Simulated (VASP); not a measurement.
**K₂O (antifluorite): computed properties**

Level of theory: PBEsol GGA, VASP's PBE PAW potentials (set 64) (plane waves; VASP).

```yaml
space_group: Fm-3m (225)
cell: a = b = c = 6.350 Å, α = β = γ = 90.00°
volume_per_atom: 21.34 Å³/atom
band gap (over mesh and band path): 1.84 eV
smallest direct gap (over mesh and band path): 2.38 eV
hill_bulk_modulus: 30.9 GPa
hill_shear_modulus: 14.2 GPa
Poisson's ratio: 0.300
band_edge_character: indirect, X to Γ
density: 2.44 g/cm³
optical Γ-point spectrum: 155 (×3), 207 (×3) cm⁻¹
C11: 67.3 GPa
C12: 12.8 GPa
C44: 8.9 GPa
```

```cif
data_K2O
_chemical_formula_sum 'K2 O1'
_space_group_name_H-M_alt 'P 1'
_space_group_IT_number 1
_cell_length_a 4.49008
_cell_length_b 4.49008
_cell_length_c 4.49008
_cell_angle_alpha 60.000
_cell_angle_beta 60.000
_cell_angle_gamma 60.000
loop_
_space_group_symop_operation_xyz
  'x, y, z'
loop_
_atom_site_label
_atom_site_type_symbol
_atom_site_fract_x
_atom_site_fract_y
_atom_site_fract_z
_atom_site_occupancy
K1 K 0.25000 0.25000 0.25000 1
K2 K 0.75000 0.75000 0.75000 1
O1 O 0.00000 0.00000 0.00000 1
```

Measured: a 6.440 Å (computed value off by -1.4 %), as given by Syrotyuk et al., Condensed Matter Physics (2015), arXiv:1510.06546. The calculation is for a static lattice, while the measured a holds thermal and zero-point effects, which are part of the difference.

The compound is K2O in the antifluorite structure. It was relaxed first. Symmetry was kept, so distortions that lower it aren't found.
